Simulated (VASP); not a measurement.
A run of VASP 6.6.1 is set up as follows.

INCAR

```
SYSTEM = MnSe
PREC = Accurate ; ENCUT = 520
EDIFF = 1E-6 ; ISMEAR = -1
SIGMA = 0.1 ; LREAL = .False.
LASPH = .True. ; NELM = 150
ALGO = Normal ; ISIF = 2
LWAVE = .False. ; LCHARG = .True.
ISPIN = 2 ; MAGMOM = 4 0
LORBIT = 11 ; LMAXMIX = 4
LDAU = .True. ; LDAUTYPE = 2
LDAUL = 2 -1 ; LDAUU = 4 0
LDAUJ = 0 0 ; LDAUPRINT = 1
GGA = PS ; LELF = .True.
LVHAR = .True. ; NBANDS = 20
```

KPOINTS

```
Automatic mesh
0
Gamma
  11 11 11
  0 0 0
```

POSCAR

```
MnSe
1.0
    0.0000000000      2.7200000000      2.7200000000
    2.7200000000      0.0000000000      2.7200000000
    2.7200000000      2.7200000000      0.0000000000
Mn Se
1 1
Direct
    0.0000000000      0.0000000000      0.0000000000
    0.5000000000      0.5000000000      0.5000000000
```

Potentials or basis: VASP PAW PBE potentials, release 64 (Mn_pv, Se).

The run is started by

```sh
$ cat potpaw_PBE.64/Mn_pv/POTCAR potpaw_PBE.64/Se/POTCAR > POTCAR
$ mpirun -np 1 vasp_std > vasp.out
```

Task: Predict the site moments.

Result: Mn +4.59; Se +0.08 μB.

Task: Predict the net moment.

Result: 5.00 μB per cell.

Task: Predict the band gap on the k mesh.

Result: 0.37 eV, indirect (least direct gap 2.09 eV).

Eigenvalues of the final occupation matrices:
```csv
site,spin,trace,eigenvalues
site 1 d,1,4.70,0.93 0.93 0.93 0.95 0.95
site 1 d,2,0.20,0.01 0.01 0.01 0.08 0.08
```

Caveat: a cell with one magnetic atom can't hold antiferromagnetic order, which such compounds often take. A k mesh can miss the band edges.

Cost: the PBEsol+U single point behind this (2 atoms in its input) took 62 s of wall time on one MPI rank of Intel Xeon 6975P-C (Granite Rapids). The host was shared with other jobs.
